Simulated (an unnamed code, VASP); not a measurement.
# Li2S: VASP beside the unnamed code, part 2 of 2

Wanted: the spread between two codes on one cell, functional and k mesh. The cell is taken from a series of VASP runs on this material, whose earlier steps may have relaxed, scaled or displaced it; both programs get it as it stands.

VASP 6.6.1 and the unnamed code.

So far. Step 4 (Comparison): The walks stopped with 0.05 GPa left in the unnamed code and 0.00 GPa in VASP; each walk ends within a tolerance, so the volume difference is uncertain by about these residues over the bulk modulus, most in soft cells.

## (5) the unnamed code: relaxation of cell and atoms, r2SCAN with rVV10

Level of this step: the unnamed code beside VASP: Kohn-Sham DFT, plane waves, r2SCAN with rVV10 (unnamed code).

The relaxed volume is the usual yardstick between codes: its relative difference is about their pressure difference at one cell divided by the bulk modulus. The cell compared in this pair holds 45.31 Å³, against 46.29 Å³ for the pair before.

The cell is taken from a series of VASP runs on this material, whose earlier steps may have relaxed, scaled or displaced it; both programs get it as it stands.

File input.yaml:

```yaml
crystal:
  lattice:
    - [0.0, 2.829525451, 2.829525451]
    - [2.829525451, 0.0, 2.829525451]
    - [2.829525451, 2.829525451, 0.0]
  atoms:
    - { symbol: S, position: [0.0, 0.0, 0.0] }
    - { symbol: Li, position: [0.75, 0.75, 0.75] }
    - { symbol: Li, position: [0.25, 0.25, 0.25] }
hamiltonian:
  xc: r2scan
  pseudopotentials: { kind: paw }
  dispersion: rvv10
kpoints:
  mp_grid: { grid: [6, 6, 6] }
scf:
  occupations: { method: gaussian, width: 0.03 }
relax:
  f_tol: 0.01
  max_steps: 60
  cell: { stress_tol: 0.05 }
output:
  forces: true
  stress: true
```

Command:

```bash
dft run input.yaml --threads 4 --pin off --max-ram 9216MiB --backend cpu --events-out ev --progress --plain --runs-dir out
```

Numbers of over 12 decimals in the logs are rounded to 6 here.

Output:

```text
[...]
Crystal: 3 atoms, lattice volume = 45.308 Å³
Basis set: ecut = 500 eV, 1139 PW (Γ), exchange–correlation on 144×144×144 points (64 copies of the dense FFT grid, shifted against one another)
Bands: 10, of which v1, the nominal top of the filled ones, is band 6 counted from 1 (5 counted from 0)
Symmetry: 48 space group operations
[...]
k-points: 16 of 216
[...]
-0.000000      -0.000000       0.000884
  P = ⅓ Tr σ = 0.0009 GPa (0.009 kbar)
--- Relaxed structure (3 steps of the walk, 3 accepted, 1 SCFs on fresh bases) ---
[...]
cell:  # Å, volume = 45.6298 Å³
    - [0, 2.836217, 2.836217]
    - [2.836217, 0, 2.836217]
    - [2.836217, 2.836217, 0]
  atoms:
    - { symbol: S, position: [0, 0, 0] }
    - { symbol: Li, position: [0.75, 0.75, 0.75] }
    - { symbol: Li, position: [0.250000, 0.250000, 0.250000] }
[key lines of the parts left out:]
SCF converged after 4 iterations
Free energy (F): -1319.857218 eV
Fermi energy:    4.057875 eV
```

The job ended after 4.1 s (4 threads of Arm Neoverse V1, shared host; peak memory 0.52 GiB; 15 s of CPU time).

## (6) VASP: relaxation of cell and atoms, r2SCAN with rVV10

The same cell, functional, mesh and smearing now go to VASP, with its own data sets and cutoff.

File INCAR:

```
SYSTEM = Li2S
PREC = Accurate
ENCUT = 650
EDIFF = 1E-06
NELM = 100
ISMEAR = 0
SIGMA = 0.03
LREAL = .FALSE.
ALGO = Normal
METAGGA = R2SCAN
LUSE_VDW = .TRUE.
IVDW_NL = 2
BPARAM = 11.95
CPARAM = 0.0093
LASPH = .TRUE.
NBANDS = 12
LORBIT = 11
LWAVE = .FALSE.
LCHARG = .FALSE.
KPAR = 4
IBRION = 2
NSW = 50
ISIF = 3
EDIFFG = -0.006
```

File POSCAR:

```
Li2S
1.0
    0.0000000000      2.8295254510      2.8295254510
    2.8295254510      0.0000000000      2.8295254510
    2.8295254510      2.8295254510      0.0000000000
S Li
1 2
Direct
    0.0000000000      0.0000000000      0.0000000000
    0.7500000000      0.7500000000      0.7500000000
    0.2500000000      0.2500000000      0.2500000000
```

File KPOINTS:

```
Automatic mesh
0
Gamma
6 6 6
0 0 0
```

The projector-augmented-wave data sets are S and Li_sv (PBE family, release 64).

Command:

```bash
mpirun -np 4 vasp_std
```

Output:

```text
[banner, memory and clock lines left out]
running    4 mpi-ranks, on    1 nodes
[...]
|                                                                             |
|               ----> ADVICE to this user running VASP <----                  |
|                                                                             |
|     You have switched on vdW-DFT.                                           |
|     This routine was written and supplied by Jiri Klimes. We recommend      |
|     that you carefully read and cite the following publications:            |
|       J. Klimes, D.R. Bowler, A. Michelides                                 |
|          J. Phys.: Cond Matt. 22 022201 (2010)                              |
|       J. Klimes, D.R. Bowler, A. Michelides                                 |
|          Phys. Rev. B. 83, 195131 (2011)                                    |
|     and references therein.                                                 |
|                                                                             |

[...]
Total rVV10 correction in eV:      0.3189511    12.4651792
Total rVV10 correction in eV:      0.3189511    12.4651792
Total rVV10 correction in eV:      0.3189511    12.4651792
DAV:   3    -0.170627458078E+02    0.43093E-04   -0.15070E-04   436   0.697E-02    0.213E-02
Total rVV10 correction in eV:      0.3189529    12.4651792
Total rVV10 correction in eV:      0.3189529    12.4651792
Total rVV10 correction in eV:      0.3189529    12.4651792
Total rVV10 correction in eV:      0.3189529    12.4651792
DAV:   4    -0.170627455767E+02    0.23112E-06   -0.48688E-06   456   0.169E-02
Total rVV10 correction in eV:      0.3189219    12.4651792
Total rVV10 correction in eV:      0.3189219    12.4651792
Total rVV10 correction in eV:      0.3189219    12.4651792
Total rVV10 correction in eV:      0.3189219    12.4651792
Total rVV10 correction in eV:      0.3189236    12.4651792
Total rVV10 correction in eV:      0.3189236    12.4651792
Total rVV10 correction in eV:      0.3189236    12.4651792
Total rVV10 correction in eV:      0.3189236    12.4651792
   2 F= -.17062746E+02 E0= -.17062746E+02  d E =0.431262E-04
 trial-energy change:    0.000043  1 .order   -0.000027   -0.000085    0.000031
 step:   0.7316(harm=  0.7316)  dis= 0.00000  next Energy=   -17.062820 (dE=-0.310E-04)
 reached required accuracy - stopping structural energy minimisation
```

OUTCAR, selected parts (step 6):

```text
  Total        0.0153696      0.0153696      0.0153696      0.0000000      0.0000000      0.0000000
  in kB        0.5446053      0.5446053      0.5446053      0.0000000      0.0000000      0.0000000
  external PRESSURE =       0.5446053 kB  Pullay stress =       0.0000000 kB

 POSITION                                       TOTAL-FORCE (eV/Angst)
 -----------------------------------------------------------------------------------
      2.82762      0.00000      2.82762        -0.000000      0.000000      0.000000
      4.24143      4.24143      4.24143        -0.000000     -0.000000     -0.000000
      1.41381      1.41381      1.41381         0.000000      0.000000      0.000000
 -----------------------------------------------------------------------------------
    total drift:                               -0.000000      0.000000      0.000000

  FREE ENERGIE OF THE ION-ELECTRON SYSTEM (eV)
  ---------------------------------------------------
  free  energy   TOTEN  =       -17.0627455767 eV

  energy  without entropy=      -17.0627455767  energy(sigma->0) =      -17.06274558

[... 2 parts as in an earlier step ...]

[... 2 further parts left out ...]
[key lines of the parts left out:]
E-fermi :   1.5817
```

## (7) Comparison

What differs besides the data sets and the points named for the pairs above, as far as they apply: VASP keeps PBE cores, the unnamed code makes them for the functional; the cutoff is 500 eV in the unnamed code and 650 eV in VASP. Total energies have different zeros and are not compared.

Compared:

| quantity | unnamed code | VASP | difference |
| --- | --- | --- | --- |
| volume (Å³) | 45.63 | 45.22 | +0.92 % |
| edge a after relaxation, in the typed setting (Å) | 4.011 | 3.999 | +0.30 % |

The walks stopped with 0.00 GPa left in the unnamed code and 0.05 GPa in VASP; each walk ends within a tolerance, so the volume difference is uncertain by about these residues over the bulk modulus, most in soft cells.

## (8) What came out

| Quantity | Value |
| --- | --- |
| difference in volume (relaxation of cell and atoms, PBE) | 0.35 % |
| difference in volume (relaxation of cell and atoms, r2SCAN with rVV10) | 0.92 % |

What this shows: The difference in volume is 0.92 % (relaxation of cell and atoms, r2SCAN with rVV10), within the 1.2 % picked in this series as the mark of a large difference, as far as the stopping tolerances let one tell. Such differences can come from data sets, numerical settings and the points named under the comparisons, not from the functional's error against experiment.

[Lines on the potential files, build, host, timing and source positions are cut from VASP's logs without a mark.]

[Logs are printed without paths, hosts, clocks, repeated set-up lines and the standing remarks that a program may print on its own settings, such as how far it seeks lower states.]

[Hosts, paths, dates, database ids (printed as entryN), source tags and the programs' standing remarks are cut or masked in the printed files.]
